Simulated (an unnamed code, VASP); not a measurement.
# P: VASP beside the unnamed code, part 2 of 2

Aim: how closely do two programs agree when they are given the same cell, functional and k mesh? The cell is taken from a series of runs on this material, whose earlier steps may have relaxed, scaled, displaced or heated it; both programs get it as it stands.

VASP 6.6.1 and the unnamed code.

So far: Starting point; the unnamed code: zone-centre phonons, PBE with D3(BJ).

### 3. VASP: zone-centre phonons, PBE with D3(BJ)

Level of this step: PBE with D3(BJ); plane waves and PAW (P) (VASP).

The same cell, functional, mesh and smearing now go to VASP, with its own data sets.

Lines of VASP's logs that name or quote its potential files are left out.

INCAR

```
SYSTEM = P
PREC = Accurate
ENCUT = 500
EDIFF = 1E-08
NELM = 120
ISMEAR = 1
SIGMA = 0.2
LREAL = .FALSE.
ALGO = Normal
GGA = PE
IVDW = 12
NBANDS = 16
LORBIT = 11
LWAVE = .FALSE.
LCHARG = .FALSE.
ISIF = 2
IBRION = 6
NFREE = 2
POTIM = 0.015
NSW = 1
LASPH = .TRUE.
GGA_COMPAT = .FALSE.
KPAR = 2
```

POSCAR

```
P
1.0
    1.6655886883     -5.0283294459      0.0000000000
    1.6655886883      5.0283294459      0.0000000000
    0.0000000000      0.0000000000      4.0449299049
P
4
Direct
    0.8916688946      0.1083311054      0.0671685461
    0.6083311054      0.3916688946      0.5671685461
    0.1083311054      0.8916688946      0.9328314539
    0.3916688946      0.6083311054      0.4328314539
```

KPOINTS

```
Automatic mesh
0
Gamma
16 16 12
0 0 0
```

Potentials, in the order of the species: P (PBE family, release 64).

On the command line:

```bash
> mpirun -np 2 vasp_std
```

Numbers of over 12 decimals in the logs are rounded to 6 here.

The log of the run:

```text
[banner, memory and clock lines left out]
running    2 mpi-ranks, on    1 nodes
 distrk:  each k-point on    1 cores,    2 groups
 distr:  one band on    1 cores,    1 groups

 POSCAR found type information on POSCAR P
 POSCAR found :  1 types and       4 ions
 LDA part: xc-table for (Slater+PW92), standard interpolation
 POSCAR, INCAR and KPOINTS ok, starting setup
 FFT: planning ... GRIDC
 FFT: planning ... GRID_SOFT
 FFT: planning ... GRID
 WAVECAR not read
 entering main loop
       N       E                     dE             d eps       ncg     rms          rms(c)
DAV:   1     0.550561386937E+02    0.55056E+02   -0.83875E+03 16352   0.104E+03
DAV:   2    -0.184093022004E+02   -0.73465E+02   -0.70988E+02 22216   0.159E+02
DAV:   3    -0.213987811566E+02   -0.29895E+01   -0.29695E+01 22344   0.340E+01
DAV:   4    -0.214260813387E+02   -0.27300E-01   -0.27293E-01 20168   0.394E+00
DAV:   5    -0.214265157805E+02   -0.43444E-03   -0.43442E-03 22552   0.457E-01    0.105E+01
DAV:   6    -0.213337490645E+02    0.92767E-01   -0.56362E-02 19800   0.140E+00    0.618E+00
DAV:   7    -0.212958889165E+02    0.37860E-01   -0.91883E-02 21536   0.182E+00    0.309E-01
DAV:   8    -0.212955881629E+02    0.30075E-03   -0.10012E-02 19104   0.645E-01    0.162E-01
DAV:   9    -0.212956238223E+02   -0.35659E-04   -0.56207E-04 22656   0.149E-01    0.757E-02
DAV:  10    -0.212956299752E+02   -0.61529E-05   -0.61816E-05 20584   0.460E-02    0.311E-02
DAV:  11    -0.212956376487E+02   -0.76735E-05   -0.11381E-05 20600   0.253E-02    0.773E-03
DAV:  12    -0.212956381533E+02   -0.50467E-06   -0.58235E-07 20552   0.536E-03    0.385E-03
DAV:  13    -0.212956381240E+02    0.29283E-07   -0.11619E-07 20424   0.237E-03    0.116E-03
DAV:  14    -0.212956381285E+02   -0.44752E-08   -0.13176E-08 13272   0.729E-04
   1 F= -.22955625E+02 E0= -.22956022E+02  d E =0.119020E-02
[...]
2 F= -.22954427E+02 E0= -.22954825E+02  d E =0.119376E-02
[...]
3 F= -.22954427E+02 E0= -.22954825E+02  d E =0.119376E-02
[...]
4 F= -.22953964E+02 E0= -.22954377E+02  d E =0.124003E-02
[...]
5 F= -.22955332E+02 E0= -.22955720E+02  d E =0.116125E-02
[...]
6 F= -.22954918E+02 E0= -.22955318E+02  d E =0.119850E-02
 Finite differences progress:
  Degree of freedom:   3/  3
  Displacement:        1/  2
  Total:               5/  6
 bond charge predicted
       N       E                     dE             d eps       ncg     rms          rms(c)
DAV:   1    -0.212920633240E+02    0.28410E-02   -0.35185E-01 27008   0.325E+00    0.349E-01
DAV:   2    -0.212936055652E+02   -0.15422E-02   -0.17656E-02 37920   0.843E-01    0.914E-02
DAV:   3    -0.212935617824E+02    0.43783E-04   -0.27665E-04 31520   0.114E-01    0.546E-02
DAV:   4    -0.212935555903E+02    0.61922E-05   -0.59805E-05 36416   0.464E-02    0.281E-02
DAV:   5    -0.212935559779E+02   -0.38765E-06   -0.59410E-06 33504   0.155E-02    0.136E-02
DAV:   6    -0.212935558727E+02    0.10519E-06   -0.89866E-07 34808   0.565E-03    0.344E-03
DAV:   7    -0.212935559433E+02   -0.70582E-07   -0.18003E-07 35520   0.238E-03    0.711E-04
DAV:   8    -0.212935559614E+02   -0.18045E-07   -0.79456E-09 17792   0.582E-04    0.309E-04
DAV:   9    -0.212935559716E+02   -0.10281E-07   -0.19276E-09 15816   0.292E-04    0.878E-05
DAV:  10    -0.212935559711E+02    0.55979E-09   -0.33630E-10 15128   0.138E-04
   7 F= -.22953510E+02 E0= -.22953909E+02  d E =0.119680E-02
 Finite differences progress:
  Degree of freedom:   3/  3
  Displacement:        2/  2
  Total:               6/  6
```

Hardware: 2 MPI ranks of Intel Xeon Platinum 8488C (Sapphire Rapids), shared host.

Parts of OUTCAR (step 3):

```text
ion  position               nearest neighbor table
   1  0.892  0.108  0.067-   4 2.23   4 2.23   3 2.25
   2  0.608  0.392  0.567-   3 2.23   3 2.23   4 2.25
   3  0.108  0.892  0.933-   2 2.23   2 2.23   1 2.25
   4  0.392  0.608  0.433-   1 2.23   1 2.23   2 2.25

  LATTYP: Found a base centered orthorhombic cell.
 ALAT       =     3.3311773766
 B/A-ratio  =     3.0189502854
 C/A-ratio  =     1.2142643419

 Subroutine GETGRP returns: Found  8 space group operations
 (whereof  4 operations were pure point group operations)

The static configuration has the point symmetry C_2h.
 The point group associated with its full space group is D_2h.

 Found    511 irreducible k-points:

   k-points           NKPTS =    511   k-points in BZ     NKDIM =    511   number of bands    NBANDS=     16

   dimension x,y,z NGX =    40 NGY =   40 NGZ =   30
   dimension x,y,z NGXF=    80 NGYF=   80 NGZF=   60

   ENCUT  =  500.0 eV  36.75 Ry    6.06 a.u.   9.66  9.66  7.37*2*pi/ulx,y,z

   NELECT =      20.0000    total number of electrons

 k-points in reciprocal lattice and weights: Automatic mesh
   0.00000000  0.00000000  0.00000000       0.000
   0.06250000 -0.00000000  0.00000000       0.001
   0.12500000 -0.00000000  0.00000000       0.001
   0.18750000  0.00000000  0.00000000       0.001
   0.25000000 -0.00000000  0.00000000       0.001
   0.31250000  0.00000000  0.00000000       0.001
   0.37500000  0.00000000  0.00000000       0.001
   0.43750000 -0.00000000  0.00000000       0.001
   0.50000000 -0.00000000  0.00000000       0.001
[...]
15      13.1173      0.00000
    ...

 k-point     3 :       0.1250   -0.0000    0.0000
  band No.  band energies     occupation
    ...
      6       2.8049      2.00000
      7       3.0935      2.00000
      8       5.0977      2.00000
      9       5.2152      2.00000
     10       6.7691      2.00000
     11       9.3694     -0.00000
     12      10.3063     -0.00000
     13      10.6440     -0.00000
     14      10.9705     -0.00000
     15      12.2758      0.00000
    ...

 k-point     4 :       0.1875    0.0000    0.0000
  band No.  band energies     occupation
    ...
      6       2.7170      2.00000
      7       3.0386      2.00000
      8       5.1872      2.00000
      9       5.2489      2.00000
     10       6.8643      2.00000
     11       9.4938     -0.00000
     12       9.9818     -0.00000
     13      10.9947     -0.00000
     14      11.4128     -0.00000
     15      11.7138     -0.00000
    ...

 k-point     5 :       0.2500   -0.0000    0.0000
  band No.  band energies     occupation
    ...
      6       2.5545      2.00000
      7       3.3520      2.00000
      8       5.2792      2.00000
      9       5.2903      2.00000
     10       6.7723      2.00000
     11       8.9817     -0.00000
     12      10.0162     -0.00000
     13      10.2451     -0.00000
     14      11.0127     -0.00000
     15      11.3696     -0.00000
    ...

 Edisp (eV)   -1.65995

  Total       0.26359     0.33752     0.14680     0.00000     0.07714     0.00000
  in kB       6.23315     7.98132     3.47134     0.00000     1.82410     0.00000
  external pressure =        5.90 kB  Pullay stress =        0.00 kB

  energy-cutoff  :      500.00
  volume of cell :       67.75
      direct lattice vectors                 reciprocal lattice vectors
     1.665588688 -5.028329446  0.000000000     0.300194162 -0.099436603  0.000000000
     1.665588688  5.028329446  0.000000000     0.300194162  0.099436603  0.000000000
     0.000000000  0.000000000  4.044929905     0.000000000  0.000000000  0.247223073

 POSITION                                       TOTAL-FORCE (eV/Angst)
 -----------------------------------------------------------------------------------
      1.66559     -3.93888      0.25669         0.000000     -0.040747      0.232823
      1.66559     -1.08945      2.29416         0.000000      0.034517      0.016838
      1.66559      3.93888      3.77324         0.000000      0.041015     -0.056284
      1.66559      1.08945      1.75077         0.000000     -0.034785     -0.193378
 -----------------------------------------------------------------------------------
    total drift:                               -0.000000      0.000019     -0.000111

  FREE ENERGIE OF THE ION-ELECTRON SYSTEM (eV)
  ---------------------------------------------------
  free  energy   TOTEN  =       -22.9535097134 eV

  energy  without entropy=      -22.9547065088  energy(sigma->0) =      -22.95390865

 Eigenvectors and eigenvalues of the dynamical matrix
 ----------------------------------------------------

   1 f  =   13.726913 THz    86.248738 2PiTHz  457.880530 cm-1    56.769925 meV
             X         Y         Z           dx          dy          dz
      1.665589 -3.938880  0.271692     0.000000    0.000007   -0.500000
      1.665589 -1.089449  2.294157    -0.000000    0.000007    0.500000
      1.665589  3.938880  3.773238     0.000000    0.000007   -0.500000
      1.665589  1.089449  1.750773     0.000000    0.000007    0.500000

   2 f  =   13.184781 THz    82.842420 2PiTHz  439.796943 cm-1    54.527847 meV
             X         Y         Z           dx          dy          dz
      1.665589 -3.938880  0.271692    -0.000000    0.196050    0.459961
      1.665589 -1.089449  2.294157    -0.000000   -0.196050    0.459961
      1.665589  3.938880  3.773238     0.000000   -0.196050   -0.459961
      1.665589  1.089449  1.750773     0.000000    0.196050   -0.459961

   3 f  =   12.453479 THz    78.247515 2PiTHz  415.403336 cm-1    51.503426 meV
             X         Y         Z           dx          dy          dz
      1.665589 -3.938880  0.271692    -0.500000   -0.000000   -0.000000
      1.665589 -1.089449  2.294157    -0.500000   -0.000000    0.000000
      1.665589  3.938880  3.773238     0.500000    0.000000    0.000000
      1.665589  1.089449  1.750773     0.500000    0.000000    0.000000

   4 f  =   12.338402 THz    77.524468 2PiTHz  411.564800 cm-1    51.027509 meV
             X         Y         Z           dx          dy          dz
      1.665589 -3.938880  0.271692    -0.500000    0.000000   -0.000000
      1.665589 -1.089449  2.294157     0.500000    0.000000    0.000000
      1.665589  3.938880  3.773238    -0.500000   -0.000000    0.000000
      1.665589  1.089449  1.750773     0.500000   -0.000000    0.000000

   5 f  =   11.798088 THz    74.129576 2PiTHz  393.541868 cm-1    48.792951 meV
             X         Y         Z           dx          dy          dz
      1.665589 -3.938880  0.271692    -0.000000   -0.498853    0.033842
      1.665589 -1.089449  2.294157     0.000000   -0.498853   -0.033842
      1.665589  3.938880  3.773238    -0.000000    0.498853   -0.033842
      1.665589  1.089449  1.750773     0.000000    0.498853    0.033842

   6 f  =   11.055207 THz    69.461914 2PiTHz  368.762011 cm-1    45.720642 meV
             X         Y         Z           dx          dy          dz
      1.665589 -3.938880  0.271692    -0.000000   -0.459961    0.196050
      1.665589 -1.089449  2.294157     0.000000    0.459961    0.196050
      1.665589  3.938880  3.773238    -0.000000    0.459961   -0.196050
      1.665589  1.089449  1.750773     0.000000   -0.459961   -0.196050

   7 f  =    6.416413 THz    40.315512 2PiTHz  214.028501 cm-1    26.536140 meV
             X         Y         Z           dx          dy          dz
      1.665589 -3.938880  0.271692    -0.000000    0.033842    0.498853
      1.665589 -1.089449  2.294157     0.000000    0.033842   -0.498853
      1.665589  3.938880  3.773238     0.000000   -0.033842   -0.498853
      1.665589  1.089449  1.750773    -0.000000   -0.033842    0.498853

   8 f  =    5.383146 THz    33.823302 2PiTHz  179.562415 cm-1    22.262892 meV
             X         Y         Z           dx          dy          dz
      1.665589 -3.938880  0.271692    -0.500000   -0.000000   -0.000000
      1.665589 -1.089449  2.294157     0.500000   -0.000000    0.000000
      1.665589  3.938880  3.773238     0.500000   -0.000000    0.000000
      1.665589  1.089449  1.750773    -0.500000   -0.000000   -0.000000

   9 f  =    2.307147 THz    14.496232 2PiTHz   76.958142 cm-1     9.541589 meV
             X         Y         Z           dx          dy          dz
      1.665589 -3.938880  0.271692     0.000000    0.500000    0.000275
      1.665589 -1.089449  2.294157     0.000000   -0.500000    0.000275
      1.665589  3.938880  3.773238    -0.000000    0.500000    0.000275
      1.665589  1.089449  1.750773     0.000000   -0.500000    0.000275

  10 f  =    0.000000 THz     0.000000 2PiTHz    0.000001 cm-1     0.000000 meV
             X         Y         Z           dx          dy          dz
      1.665589 -3.938880  0.271692     0.500000    0.000000    0.000000
      1.665589 -1.089449  2.294157     0.500000    0.000000    0.000000
      1.665589  3.938880  3.773238     0.500000    0.000000    0.000000
      1.665589  1.089449  1.750773     0.500000    0.000000    0.000000

  11 f/i=    0.000200 THz     0.001255 2PiTHz    0.006660 cm-1     0.000826 meV
             X         Y         Z           dx          dy          dz
      1.665589 -3.938880  0.271692    -0.000000    0.500000    0.000007
      1.665589 -1.089449  2.294157    -0.000000    0.500000   -0.000007
      1.665589  3.938880  3.773238    -0.000000    0.500000    0.000007
      1.665589  1.089449  1.750773    -0.000000    0.500000   -0.000007

  12 f/i=    0.001267 THz     0.007960 2PiTHz    0.042258 cm-1     0.005239 meV
             X         Y         Z           dx          dy          dz
      1.665589 -3.938880  0.271692     0.000000    0.000275   -0.500000
      1.665589 -1.089449  2.294157     0.000000   -0.000275   -0.500000
      1.665589  3.938880  3.773238     0.000000    0.000275   -0.500000
      1.665589  1.089449  1.750773     0.000000   -0.000275   -0.500000

 ELASTIC MODULI CONTR FROM IONIC RELAXATION (kBar)
 Direction    XX          YY          ZZ          XY          YZ          ZX
 --------------------------------------------------------------------------------
 XX        -144.2796   -205.3920   -361.7888      0.0000      0.0000      0.0000
 YY        -205.3920  -1217.7932   -236.3238     -0.0000      0.0000     -0.0000
 ZZ        -361.7888   -236.3238   -991.1441      0.0000      0.0000      0.0000
 XY           0.0000     -0.0000      0.0000   -433.3658     -0.0000     -0.0000
 YZ           0.0000      0.0000      0.0000     -0.0000   -475.4992     -0.0000
 ZX           0.0000     -0.0000      0.0000     -0.0000     -0.0000   -530.2826
 --------------------------------------------------------------------------------

 total charge
# of ion       s       p       d       tot
------------------------------------------
    1        1.087   1.371   0.000   2.459
    2        1.087   1.371   0.000   2.459
    3        1.087   1.371   0.000   2.459
    4        1.087   1.371   0.000   2.459
--------------------------------------------------
tot          4.350   5.485   0.000   9.834

[... 1 further part left out ...]
```

The last energy, forces, stress and levels in OUTCAR belong to the last displaced cell, not to the cell of POSCAR.

Levels, forces or a CONTCAR printed for this step are those of its last displaced cell, not of the structure at rest.

### 4. Comparison

Known differences besides the potentials themselves: the cutoff is 420 eV in the unnamed code and 500 eV in VASP; the unnamed code takes the dispersion share of the force constants at frozen C6 weights, VASP differentiates the full forces; VASP uses finite displacements, the unnamed code perturbation theory. Total energies have different zeros and are not compared.

Compared:

```
             quantity  unnamed  VASP  difference
optical mode 1 (cm⁻¹)    74.3   77.0     -3.39 %
optical mode 2 (cm⁻¹)   178.0  179.6     -0.86 %
optical mode 3 (cm⁻¹)   213.5  214.0     -0.23 %
optical mode 4 (cm⁻¹)   370.1  368.8     +0.35 %
optical mode 5 (cm⁻¹)   393.5  393.5     -0.01 %
optical mode 6 (cm⁻¹)   413.5  411.6     +0.47 %
optical mode 7 (cm⁻¹)   417.0  415.4     +0.39 %
optical mode 8 (cm⁻¹)   441.8  439.8     +0.45 %
optical mode 9 (cm⁻¹)   459.1  457.9     +0.27 %
```

Modes are paired by rising frequency, not by their patterns, so a pair may set unlike modes beside each other; they are those without the splitting of longitudinal modes.

### 5. Summary of results

```
r.m.s. difference of the optical zone-centre modes, each program's sorted by frequency (zone-centre phonons, PBE with D3(BJ)) : 1.6 cm⁻¹
difference in optical mode 1 (zone-centre phonons, PBE with D3(BJ))                                                           : -3.4 %
```

In words: The r.m.s. difference of the optical zone-centre modes, each program's sorted by frequency is 1.6 cm⁻¹ (zone-centre phonons, PBE with D3(BJ)). Among the rows given in per cent, the largest difference of the zone-centre phonons, PBE with D3(BJ) pair is in optical mode 1, -3.4 %. How closely two codes agree says nothing of how well the functional describes the real material.

[Lines on the potential files, build, host, timing and source positions are cut from VASP's logs without a mark.]

[Logs are printed without paths, hosts, clocks, repeated set-up lines and the standing remarks that a program may print on its own settings, such as how far it seeks lower states.]

[Hosts, paths, dates, database ids (printed as entryN), source tags and the programs' standing remarks are cut or masked in the printed files.]

[VASP runs that did not converge can be left out without a line of their own.]
